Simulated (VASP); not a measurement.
# ReB2 (P6_3/mmc) in VASP: single point with PBE

Aim: the single point of ReB2 with PBE.

All numbers are computed with VASP 6.6.1; they aren't measurements. Logs are shortened: lines on timing, memory, paths and dates and some standing lists are left out, and cuts for length are marked.

## Step 1: The crystal as given

It takes space group P6_3/mmc (No. 194, hexagonal). The conventional cell has a = 2.907 Å, b = 2.907 Å, c = 7.473 Å, α = 90.00°, β = 90.00°, γ = 120.00°. Re (site symmetry -6m2) is surrounded by 8 B at 2.23 to 2.26 Å. Around B (site symmetry 3m) lie 3 B at 1.82 Å.

The cell comes from a database or a generator and needn't be the stable form of this composition.

## Step 2: Single point, PBE

Contents of INCAR:

```
PREC = Accurate ; ENCUT = 520
EDIFF = 1E-6 ; ISMEAR = 0
SIGMA = 0.1 ; LREAL = F
LASPH = T ; NELM = 100
ALGO = Normal ; ISIF = 2
LWAVE = F ; LCHARG = F
GGA = PE ; NBANDS = 22
```

Contents of KPOINTS:

```
Automatic mesh
0
Gamma
  6 6 4
```

Contents of POSCAR:

```
ReB2
1.0
    2.9067620000      0.0000000000      0.0000000000
   -1.4533810000      2.5173290000      0.0000000000
    0.0000000000      0.0000000000      7.4729130000
Re B
2 4
Direct
    0.6666670000      0.3333330000      0.7500000000
    0.3333330000      0.6666670000      0.2500000000
    0.6666670000      0.3333330000      0.4522040000
    0.3333330000      0.6666670000      0.9522040000
    0.6666670000      0.3333330000      0.0477960000
    0.3333330000      0.6666670000      0.5477960000
```

Potentials or basis: VASP PAW PBE potentials, release 64 (Re, B).

Launch:

```sh
cat potpaw_PBE.64/Re/POTCAR potpaw_PBE.64/B/POTCAR > POTCAR
mpirun -np 1 vasp_std > vasp.out
```

OUTCAR:

```text
PREC = Accurate
   ENCUT = 520
   EDIFF = 1E-6
   ISMEAR = 0
   LREAL = F
   LASPH = T
   NELM = 100
   ISIF = 2
   GGA = PE

 ion  position               nearest neighbor table
   1  0.667  0.333  0.750-   3 2.23   5 2.23   4 2.26   6 2.26   4 2.26   6 2.26   4 2.26   6 2.26

   2  0.333  0.667  0.250-   4 2.23   6 2.23   3 2.26   5 2.26   3 2.26   5 2.26   5 2.26   3 2.26

   3  0.667  0.333  0.452-   6 1.82   6 1.82   6 1.82   1 2.23   2 2.26   2 2.26   2 2.26
   4  0.333  0.667  0.952-   5 1.82   5 1.82   5 1.82   2 2.23   1 2.26   1 2.26   1 2.26
   5  0.667  0.333  0.048-   4 1.82   4 1.82   4 1.82   1 2.23   2 2.26   2 2.26   2 2.26
   6  0.333  0.667  0.548-   3 1.82   3 1.82   3 1.82   2 2.23   1 2.26   1 2.26   1 2.26

  LATTYP: Found a hexagonal cell.
 ALAT       =     2.9067620000
 C/A-ratio  =     2.5708719875

  Lattice vectors:

 A1 = (   2.9067620000,   0.0000000000,   0.0000000000)
 A2 = (  -1.4533810000,   2.5173290000,   0.0000000000)
 A3 = (   0.0000000000,   0.0000000000,   7.4729130000)

Analysis of symmetry for initial positions (statically):
=====================================================================
 Subroutine PRICEL returns:
 Original cell was already a primitive cell.

 Routine SETGRP: Setting up the symmetry group for a
 hexagonal supercell.

 Subroutine GETGRP returns: Found 24 space group operations
 (whereof 12 operations were pure point group operations)
 out of a pool of 24 trial point group operations.

The static configuration has the point symmetry D_3d.
 The point group associated with its full space group is D_6h.

Analysis of symmetry for dynamics (positions and initial velocities):
=====================================================================
 Subroutine PRICEL returns:
 Original cell was already a primitive cell.

 Routine SETGRP: Setting up the symmetry group for a
 hexagonal supercell.

 Subroutine GETGRP returns: Found 24 space group operations
 (whereof 12 operations were pure point group operations)
 out of a pool of 24 trial point group operations.

The dynamic configuration has the point symmetry D_3d.
 The point group associated with its full space group is D_6h.

 Subroutine INISYM returns: Found 24 space group operations
 (whereof 12 operations are pure point group operations),
 and found     1 'primitive' translations

----------------------------------------------------------------------------------------

                                     Primitive cell

  volume of cell :      54.6814

  direct lattice vectors                    reciprocal lattice vectors
     2.906762000  0.000000000  0.000000000     0.344025414  0.198623223  0.000000000
    -1.453381000  2.517329000  0.000000000     0.000000000  0.397246447  0.000000000
     0.000000000  0.000000000  7.472913000     0.000000000  0.000000000  0.133816625

  length of vectors
     2.906762000  2.906761364  7.472913000     0.397246360  0.397246447  0.133816625

  position of ions in fractional coordinates (direct lattice)
     0.666667000  0.333333000  0.750000000
     0.333333000  0.666667000  0.250000000
     0.666667000  0.333333000  0.452204000
     0.333333000  0.666667000  0.952204000
     0.666667000  0.333333000  0.047796000
     0.333333000  0.666667000  0.547796000

  ion indices of the primitive-cell ions
   primitive index   ion index
                 1           1
                 2           2
                 3           3
                 4           4
                 5           5
                 6           6

----------------------------------------------------------------------------------------

 KPOINTS: Automatic mesh

Automatic generation of k-mesh.
 Grid dimensions read from file:
 generate k-points for:    6    6    4

 Generating k-lattice:

  Cartesian coordinates                     Fractional coordinates (reciprocal lattice)
     0.057337569  0.033103871  0.000000000     0.166666667 -0.000000000  0.000000000
     0.000000000  0.066207741  0.000000000     0.000000000  0.166666667  0.000000000
     0.000000000  0.000000000  0.033454156     0.000000000  0.000000000  0.250000000

  Length of vectors
     0.066207727  0.066207741  0.033454156

  Shift w.r.t. Gamma in fractional coordinates (k-lattice)
     0.000000000  0.000000000  0.000000000

 Subroutine IBZKPT returns following result:
 ===========================================

 Found     21 irreducible k-points:

 Following reciprocal coordinates:
            Coordinates               Weight
  0.000000  0.000000  0.000000      1.000000
  0.166667  0.000000  0.000000      6.000000
  0.333333  0.000000  0.000000      6.000000
  0.500000  0.000000  0.000000      3.000000
  0.166667  0.166667  0.000000      6.000000
  0.333333  0.166667  0.000000     12.000000
[... 13 lines left out ...]
  0.333333  0.166667  0.500000     12.000000
  0.333333  0.333333  0.500000      2.000000
   k-points           NKPTS =     21   k-points in BZ     NKDIM =     21   number of bands    NBANDS=     22
   number of dos      NEDOS =    301   number of ions     NIONS =      6
   total plane-waves  NPLWV =  32256
   dimension x,y,z NGX =    24 NGY =   24 NGZ =   56
   dimension x,y,z NGXF=    48 NGYF=   48 NGZF=  112
   ions per type =               2   4
   NGX,Y,Z   is equivalent  to a cutoff of  13.73, 13.73, 12.46 a.u.
   NGXF,Y,Z  is equivalent  to a cutoff of  27.45, 27.45, 24.92 a.u.
 SYSTEM =  unknown system
   PREC   = accura    normal or accurate (medium, high low for compatibility)
   ISTART =      0    job   : 0-new  1-cont  2-samecut
   ICHARG =      2    charge: 1-file 2-atom 10-const
   ISPIN  =      1    spin polarized calculation?
   LNONCOLLINEAR =      F non collinear calculations
   LSORBIT =      F    spin-orbit coupling
   LASPH  =      T    aspherical Exc in radial PAW
   ENCUT  =  520.0 eV  38.22 Ry    6.18 a.u.   5.40  5.40 13.89*2*pi/ulx,y,z
   NELM   =    100;   NELMIN=  2; NELMDL= -5     # of ELM steps
   EDIFF  = 0.1E-05   stopping-criterion for ELM
   LREAL  =      F    real-space projection
   EDIFFG = 0.1E-04   stopping-criterion for IOM
   NSW    =      0    number of steps for IOM
   IBRION =     -1    ionic relax: 0-MD 1-quasi-New 2-CG
   NFREE  =      0    steps in history (QN), initial steepest desc. (CG)
   ISIF   =      2    stress and relaxation
   ISYM   =      2    0-nonsym 1-usesym 2-fastsym
   POTIM  = 0.5000    time-step for ionic-motion
   TEBEG  =    0.0;   TEEND  =   0.0 temperature during run
   PSTRESS=    0.0 pullay stress
   NELECT =      26.0000    total number of electrons
   NUPDOWN=      -1.0000    fix difference up-down
   EMIN   =  10.00;   EMAX   =-10.00  energy-range for DOS
   EFERMI =   0.00;   METHOD = LEGACY
   ISMEAR =     0;   SIGMA  =   0.10  broadening in eV -4-tet -1-fermi 0-gaus
   EFERMI_NEDOS =   21; number of points for ismear=-14 and -15
   IALGO  =     38    algorithm
   IMIX   =      4    mixing-type and parameters
     AMIX     =   0.40;   BMIX     =  1.00
     AMIX_MAG =   1.60;   BMIX_MAG =  1.00
  volume/ion in A,a.u.               =       9.11        61.50
  Fermi-wavevector in a.u.,A,eV,Ry     =   1.277770  2.414636 22.214194  1.632697
  Thomas-Fermi vector in A             =   2.410351
   LORBIT       =      0    0 simple, 1 ext, 2 COOP (PROOUT), +10 PAW based schemes
   GGA     = PE    functional components
   LHFCALC =     F    Hartree Fock is set to
   AEXX    =    0.0000 exact exchange contribution
   IVDW    =     0    specifies the selected vdW correction
   LEPSILON=     F    determine dielectric tensor
   LRPA    =     F    only Hartree local field effects (RPA)
 non-spin polarized calculation
 Gauss-broadening in eV      SIGMA  =   0.10
  energy-cutoff  :      520.00
  volume of cell :       54.68
 maximum number of plane-waves:      1504
 NGX is ok and might be reduce to    24
   NGX = 11   NGY = 11   NGZ = 27

 number of electron      25.9999999 magnetization

 Free energy of the ion-electron system (eV)
  ---------------------------------------------------
  ext. energy  EPLUGINS =         0.00000000
  ---------------------------------------------------
  free energy    TOTEN  =       -54.16194368 eV

  energy without entropy =      -54.15076762  energy(sigma->0) =      -54.15635565

 E-fermi :   7.9898     XC(G=0): -13.1175

 val. band max:        7.9748933582   @ k =   0.1667   0.1667   0.2500
 cond. band min:       8.0931888145   @ k =   0.1667   0.1667   0.5000
 fundamental gap:      0.1182954563
 Fermi energy:         7.9897971764

 k-point     1 :       0.0000    0.0000    0.0000
  band No.  band energies     occupation
      1      -6.1655      2.00000
      2      -3.9705      2.00000
      3      -1.9487      2.00000
      4       1.0713      2.00000
      5       4.3980      2.00000
      6       4.5326      2.00000
[... 14 lines left out ...]
     21      14.6919      0.00000
     22      14.6920      0.00000

 k-point     2 :       0.1667    0.0000    0.0000
  band No.  band energies     occupation
      1      -5.5741      2.00000
      2      -3.6264      2.00000
      3      -1.1101      2.00000
      4       1.7550      2.00000
      5       3.2468      2.00000
      6       3.7919      2.00000
[... 14 lines left out ...]
     21      14.5500      0.00000
     22      16.2846      0.00000

 k-point     3 :       0.3333    0.0000    0.0000
  band No.  band energies     occupation
      1      -3.9718      2.00000
      2      -2.6114      2.00000
      3       0.4451      2.00000
      4       1.1315      2.00000
      5       1.4840      2.00000
      6       2.6481      2.00000
[... 14 lines left out ...]
     21      15.4986      0.00000
     22      15.7183      0.00000

 k-point     4 :       0.5000    0.0000    0.0000
  band No.  band energies     occupation
      1      -2.2367      2.00000
      2      -1.1672      2.00000
      3      -0.7585      2.00000
      4      -0.7130      2.00000
      5       1.1033      2.00000
      6       2.3868      2.00000
[... 14 lines left out ...]
     21      15.4531      0.00000
     22      15.9227      0.00000

 k-point     5 :       0.1667    0.1667    0.0000
  band No.  band energies     occupation
      1      -4.4698      2.00000
      2      -2.9429      2.00000
      3       0.2585      2.00000
      4       2.0276      2.00000
      5       2.5197      2.00000
      6       2.5966      2.00000
[... 14 lines left out ...]
     21      15.8503      0.00000
     22      16.3842      0.00000

 k-point     6 :       0.3333    0.1667    0.0000
  band No.  band energies     occupation
      1      -2.5492      2.00000
      2      -1.5991      2.00000
      3       0.3039      2.00000
      4       0.3302      2.00000
      5       1.4917      2.00000
      6       2.3298      2.00000
[... 14 lines left out ...]
     21      15.5447      0.00000
     22      16.1955      0.00000

 k-point     7 :       0.3333    0.3333    0.0000
  band No.  band energies     occupation
      1      -0.7205      2.00000
      2      -0.7205      2.00000
      3      -0.0036      2.00000
      4      -0.0035      2.00000
      5       0.2952      2.00000
      6       1.8717      2.00000
[... 249 lines left out ...]
      6       2.5771      2.00000
[... 14 lines left out ...]
     21      17.1146      0.00000
     22      17.1155      0.00000

 k-point    18 :       0.5000    0.0000    0.5000
  band No.  band energies     occupation
      1      -2.0139      2.00000
      2      -2.0139      2.00000
      3      -0.3182      2.00000
      4      -0.3182      2.00000
      5       2.0542      2.00000
      6       2.0542      2.00000
[... 14 lines left out ...]
     21      15.4639      0.00000
     22      15.4639      0.00000

 k-point    19 :       0.1667    0.1667    0.5000
  band No.  band energies     occupation
      1      -3.8683      2.00000
      2      -3.8683      2.00000
      3       1.2683      2.00000
      4       1.2683      2.00000
      5       3.4235      2.00000
      6       3.4235      2.00000
[... 14 lines left out ...]
     21      16.4648      0.00000
     22      16.4648      0.00000

 k-point    20 :       0.3333    0.1667    0.5000
  band No.  band energies     occupation
      1      -2.2116      2.00000
      2      -2.2116      2.00000
      3       0.5332      2.00000
      4       0.5332      2.00000
      5       2.1878      2.00000
      6       2.1878      2.00000
[... 14 lines left out ...]
     21      16.8600      0.00000
     22      16.8601      0.00000

 k-point    21 :       0.3333    0.3333    0.5000
  band No.  band energies     occupation
      1      -1.0196      2.00000
      2      -1.0196      2.00000
      3       0.4375      2.00000
      4       0.4375      2.00000
      5       0.9149      2.00000
      6       0.9149      2.00000
[... 14 lines left out ...]
     21      16.7694      0.00000
     22      16.7694      0.00000

------------------------ aborting loop because EDIFF is reached ----------------------------------------

  FORCE on cell =-STRESS in cart. coord.  units (eV):
  Direction    XX          YY          ZZ          XY          YZ          ZX
  --------------------------------------------------------------------------------------
  -------------------------------------------------------------------------------------
  Total        0.5582087      0.5582084      2.2275918      0.0000000      0.0000000      0.0000000
  in kB       16.3556510     16.3556415     65.2689791      0.0000000      0.0000000      0.0000000
  external PRESSURE =      32.6600906 kB  Pullay stress =       0.0000000 kB

 VOLUME and BASIS-vectors are now :
 -----------------------------------------------------------------------------
  energy-cutoff  :      520.00
  volume of cell :       54.68
      direct lattice vectors                 reciprocal lattice vectors
     2.906762000  0.000000000  0.000000000     0.344025414  0.198623223  0.000000000
    -1.453381000  2.517329000  0.000000000     0.000000000  0.397246447  0.000000000
     0.000000000  0.000000000  7.472913000     0.000000000  0.000000000  0.133816625

 POSITION                                       TOTAL-FORCE (eV/Angst)
 -----------------------------------------------------------------------------------
      1.45338      0.83911      5.60468        -0.000000      0.000000      0.000000
     -0.00000      1.67822      1.86823         0.000000      0.000000      0.000000
      1.45338      0.83911      3.37928         0.000000      0.000000      0.111238
     -0.00000      1.67822      7.11574        -0.000000      0.000000      0.111238
      1.45338      0.83911      0.35718         0.000000      0.000000     -0.111238
     -0.00000      1.67822      4.09363         0.000000     -0.000000     -0.111238
 -----------------------------------------------------------------------------------
    total drift:                               -0.000163      0.000094     -0.000036

  FREE ENERGIE OF THE ION-ELECTRON SYSTEM (eV)
  ---------------------------------------------------
  free  energy   TOTEN  =       -54.1619436767 eV

  energy  without entropy=      -54.1507676179  energy(sigma->0) =      -54.15635565
```

Wall time 21 s (1 thread of Intel Xeon Platinum 8488C (Sapphire Rapids), shared host); peak memory 0.18 GiB.

What came out:

```yaml
Free_energy: -54.1619 eV
Pressure: 3.3 GPa
Largest_force: 0.111 eV/Å
Band_gap_on_the_k_mesh: none (metal or under the smearing width)
```

Forces on the atoms (eV/Å):
```
Re   0.000  0.000  0.000
Re   0.000  0.000  0.000
B    0.000  0.000  0.111
B    0.000  0.000  0.111
B    0.000  0.000 -0.111
B    0.000  0.000 -0.111
```

Levels at points of the mesh, in eV from the Fermi level:
```
           k point  band 10  band 11  band 12  band 13  band 14  band 15  band 16  band 17
(0.00, 0.00, 0.00)    -2.36    -2.15    -2.15     0.16     0.16     2.37     2.37     3.99
(0.50, 0.00, 0.00)    -2.78    -1.99    -1.81    -1.02     2.53     2.72     3.78     3.83
(0.00, 0.00, 0.50)    -2.68    -1.03    -1.03    -1.03    -1.03     3.76     3.76     3.76
(0.50, 0.00, 0.50)    -3.70    -1.38    -1.38     1.82     1.82     2.92     2.92     3.67
```

Caveat: the k mesh is coarse (spacing up to 0.42 Å⁻¹), so the values aren't converged.
